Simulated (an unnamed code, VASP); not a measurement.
# B5O8 (V_B) in two plane-wave programs, part 2 of 2

Wanted: the spread between two codes on one cell, functional and k mesh. The cell is taken from a series of runs on this material, whose earlier steps may have relaxed, scaled, displaced or heated it; both programs get it as it stands.

VASP 6.6.1 and the unnamed code.

So far: The structure; the unnamed code: single point, PBE0 form with 32.9 % exact exchange.

### 3. VASP: single point, PBE0 form with 32.9 % exact exchange

Level of this step: PBE0 form with an exact-exchange share of 0.329; plane waves and PAW (B, O) (VASP).

The same cell, functional, mesh and smearing now go to VASP, with its own data sets.

Lines of VASP's logs that name or quote its potential files are left out.

The run reads the wave functions of an earlier VASP run, which isn't shown here.

Contents of INCAR:

```
SYSTEM = B5O8
PREC = Accurate
ENCUT = 520
EDIFF = 1E-06
NELM = 100
ISMEAR = -1
SIGMA = 0.01
LREAL = Auto
ALGO = Normal
LHFCALC = .TRUE.
AEXX = 0.329
GGA = PE
LASPH = .TRUE.
NELECT = 192
NBANDS = 123
PRECFOCK = Fast
LORBIT = 11
LWAVE = .FALSE.
LCHARG = .FALSE.
ISIF = 2
```

Contents of POSCAR:

```
B5O8
1.0
    0.0000000000     -4.6242502893     -4.1344052200
    7.8261365242      0.0000000000     -4.1344052200
    7.8261365242     -4.6242502893      0.0000000000
B O
15 24
Direct
    0.0493226770      0.3672398944      0.2936563737
    0.0599468268      0.3765113341      0.7858030868
    0.5568568177      0.8748937568      0.2890987052
    0.5417086445      0.8967481942      0.7776221754
    0.1196508828      0.8008465527      0.0242720936
    0.1367530579      0.7987414179      0.5363810873
    0.6291075829      0.3104224757      0.0339473835
    0.4600572625      0.4782364972      0.1970041918
    0.4887289181      0.4553079410      0.6976238260
    0.9647776317      0.9650620012      0.1976990802
    0.9553936017      0.9802740417      0.6847039913
    0.2247285673      0.2155377007      0.1165494310
    0.2264230275      0.2092075528      0.6235602359
    0.7041210948      0.7085202950      0.1241814554
    0.7173808534      0.7159138161      0.6271544332
    0.1369802625      0.3772541380      0.1168219234
    0.1234624030      0.3715452358      0.6294996303
    0.6350852201      0.8744994217      0.1280656535
    0.6331739180      0.8842730960      0.6176970837
    0.1142327616      0.8700537982      0.1253297500
    0.1256242900      0.8574195213      0.6411385231
    0.6250907057      0.3705809999      0.1359277043
    0.6549326318      0.3779275674      0.6345930616
    0.4638019357      0.1219117736      0.1707799728
    0.4380327744      0.1092146857      0.6863706658
    0.9542070746      0.6167040632      0.1673011709
    0.9641017426      0.6190619653      0.6718729519
    0.3751196603      0.7113305538      0.4985341081
    0.3579395755      0.7089689272      0.9864267886
    0.8904416530      0.1980334145      0.4842318109
    0.8730794845      0.2109522632      0.0019929590
    0.0859273009      0.9979669840      0.2904694160
    0.0623342685      0.0042528911      0.7907563442
    0.5523493895      0.5329567768      0.2688195525
    0.5729530380      0.5110404879      0.8028053020
    0.2496175101      0.3322093670      0.3778948811
    0.2569104211      0.3243084459      0.8799953423
    0.7526974609      0.8302059133      0.3826786560
    0.7422332241      0.8376174153      0.8729382119
```

Contents of KPOINTS:

```
Automatic mesh
0
Gamma
1 1 1
0 0 0
```

Potentials, in the order of the species: B and O (PBE family, release 64).

Run with:

```bash
$ export OMP_NUM_THREADS=3
$ mpirun -np 1 vasp_gam
```

Numbers of over 12 decimals in the logs are rounded to 6 here.

The log of the run:

```text
[banner, memory and clock lines left out]
running    1 mpi-ranks, on    1 nodes
[...]
Offloading initialized ...    1 GPUs detected
[...]
LDA part: xc-table for (Slater+PW92), standard interpolation
 found WAVECAR, reading the header
 POSCAR, INCAR and KPOINTS ok, starting setup
[...]
reading WAVECAR
 the WAVECAR file was read successfully
 initial charge from wavefunction
 entering main loop
       N       E                     dE             d eps       ncg     rms          rms(c)
DAV:   1    -0.406229459468E+03   -0.40623E+03   -0.84003E+00   276   0.123E+01    0.230E+00
DAV:   2    -0.406343432604E+03   -0.11397E+00   -0.40973E-01   284   0.209E+00    0.159E+00
DAV:   3    -0.406304907484E+03    0.38525E-01   -0.39295E-02   273   0.724E-01    0.914E-01
DAV:   4    -0.406296255657E+03    0.86518E-02   -0.23405E-02   273   0.494E-01    0.537E-01
[...]
DAV:  10    -0.406293870183E+03    0.49923E-05   -0.45714E-06   265   0.107E-02    0.192E-02
DAV:  11    -0.406293868742E+03    0.14409E-05   -0.13520E-06   180   0.650E-03    0.115E-02
DAV:  12    -0.406293868419E+03    0.32342E-06   -0.69480E-07   177   0.438E-03
   1 F= -.40629387E+03 E0= -.40629387E+03  d E =-.258272E-14
```

From OUTCAR (step 3):

```text
  Total       17.4621984     20.7710665     26.6483734     -1.3074194      0.7611799     -1.0185256
  in kB       93.4927025    111.2083996    142.6755314     -6.9999303      4.0753613     -5.4531912
  external PRESSURE =     115.7922112 kB  Pullay stress =       0.0000000 kB

 POSITION                                       TOTAL-FORCE (eV/Angst)
 -----------------------------------------------------------------------------------
      5.17226     -1.58602     -1.72224         0.056744      0.048282      0.043766
      9.09643     -3.91096     -1.80449        -0.073806      0.029155      0.003123
      9.10956     -3.91191     -5.91944        -0.053190     -0.014349     -0.010603
     13.10385     -6.10092     -5.94716         0.041390      0.043910     -0.073414
      6.45749     -0.66554     -3.80571        -0.008237      0.031483      0.033025
     10.44885     -3.11274     -3.86771         0.010553     -0.015585      0.028195
      2.69509     -3.06613     -3.88440         0.045828     -0.033790      0.021489
      5.28453     -3.03842     -3.87929         0.058222     -0.054361      0.016947
      9.02300     -5.48599     -3.90303        -0.283458     -0.097440     -0.073375
      9.09993     -5.37558     -7.97874        -0.023533      0.006200      0.023090
     13.03035     -7.58422     -8.00283         0.067611      0.037130      0.014546
      2.59896     -1.57815     -1.82024         0.028632      0.005085     -0.012732
      6.51735     -3.93054     -1.80107         0.035873     -0.030243     -0.037007
      6.51684     -3.83028     -5.84043         0.020342     -0.037451      0.029140
[...]
-----------------------------------------------------------------------------------
    total drift:                                0.005609     -0.003156      0.001941

  FREE ENERGIE OF THE ION-ELECTRON SYSTEM (eV)
  ---------------------------------------------------
  free  energy   TOTEN  =      -406.2938684187 eV

  energy  without entropy=     -406.2938684187  energy(sigma->0) =     -406.29386842

[... 3 further parts left out ...]
[key lines of the parts left out:]
E-fermi :   2.3058
```

The run ends at a pressure of 11.58 GPa, with forces up to 0.76 eV/Å.

### 4. Differences

Known differences besides the potentials themselves: exact exchange at q = 0 is treated differently, which shows on coarse meshes; VASP keeps PBE cores, the unnamed code makes them for the functional; the cutoff is 420 eV in the unnamed code and 520 eV in VASP (PREC = Accurate, projectors in real space); VASP takes a coarser grid for exact exchange (PRECFOCK = Fast). Total energies have different zeros and are not compared.

Both answers:

```tsv
quantity	unnamed code	VASP	difference
gap on the k mesh (eV)	10.095	10.197	-0.101
```

Forces on 8 of the 39 atoms, those with the largest forces and the largest differences (eV/Å; atoms numbered as in POSCAR):

```tsv
atom	unnamed code x, y, z	VASP x, y, z
B1	0.007, -0.013, 0.086	0.057, 0.048, 0.044
B9	-0.414, -0.178, -0.125	-0.283, -0.097, -0.073
O16	-0.102, -0.259, 0.207	-0.077, -0.228, 0.187
O21	-0.114, 0.297, 0.096	-0.081, 0.260, 0.075
O23	0.901, 0.328, 0.235	0.712, 0.224, 0.158
O25	-0.232, 0.123, 0.372	-0.209, 0.108, 0.347
O30	-0.147, -0.371, -0.255	-0.153, -0.320, -0.216
O34	-0.271, 0.289, -0.252	-0.235, 0.269, -0.213
```

The forces differ by 35 meV/Å r.m.s., which is 26.5 % of the r.m.s. force of 0.133 eV/Å (both taken over all components). A gap on the mesh is an upper bound, since the band edges may lie between its points. The cell carries a charge of -3 e against a uniform background, so its pressure also hangs on how the neutralising background is counted, and in a defect's cell a gap may be the spacing between its levels.

### 5. Results

- r.m.s. force difference (single point, PBE0 form with 32.9 % exact exchange): 35 meV/Å
- difference in gap on the k mesh (single point, PBE0 form with 32.9 % exact exchange): -0.10 eV

What this shows: The r.m.s. force difference is 35 meV/Å (single point, PBE0 form with 32.9 % exact exchange), beyond the 12 meV/Å picked in this series as the mark of a large difference. By the marks of this series, far apart in the single point, PBE0 form with 32.9 % exact exchange pair: the r.m.s. force difference, 35 meV/Å and the difference in gap on the k mesh, -0.10 eV. What causes the difference of the single point, PBE0 form with 32.9 % exact exchange pair stays open here. Such differences can come from data sets, numerical settings and the points named under the comparisons, not from the functional's error against experiment.

[Lines on the potential files, build, host, timing and source positions are cut from VASP's logs without a mark.]

[Logs are printed without paths, hosts, clocks, repeated set-up lines and the standing remarks that a program may print on its own settings, such as how far it seeks lower states.]

[Hosts, paths, dates, database ids (printed as entryN), source tags and the programs' standing remarks are cut or masked in the printed files.]

[VASP runs that did not converge can be left out without a line of their own.]
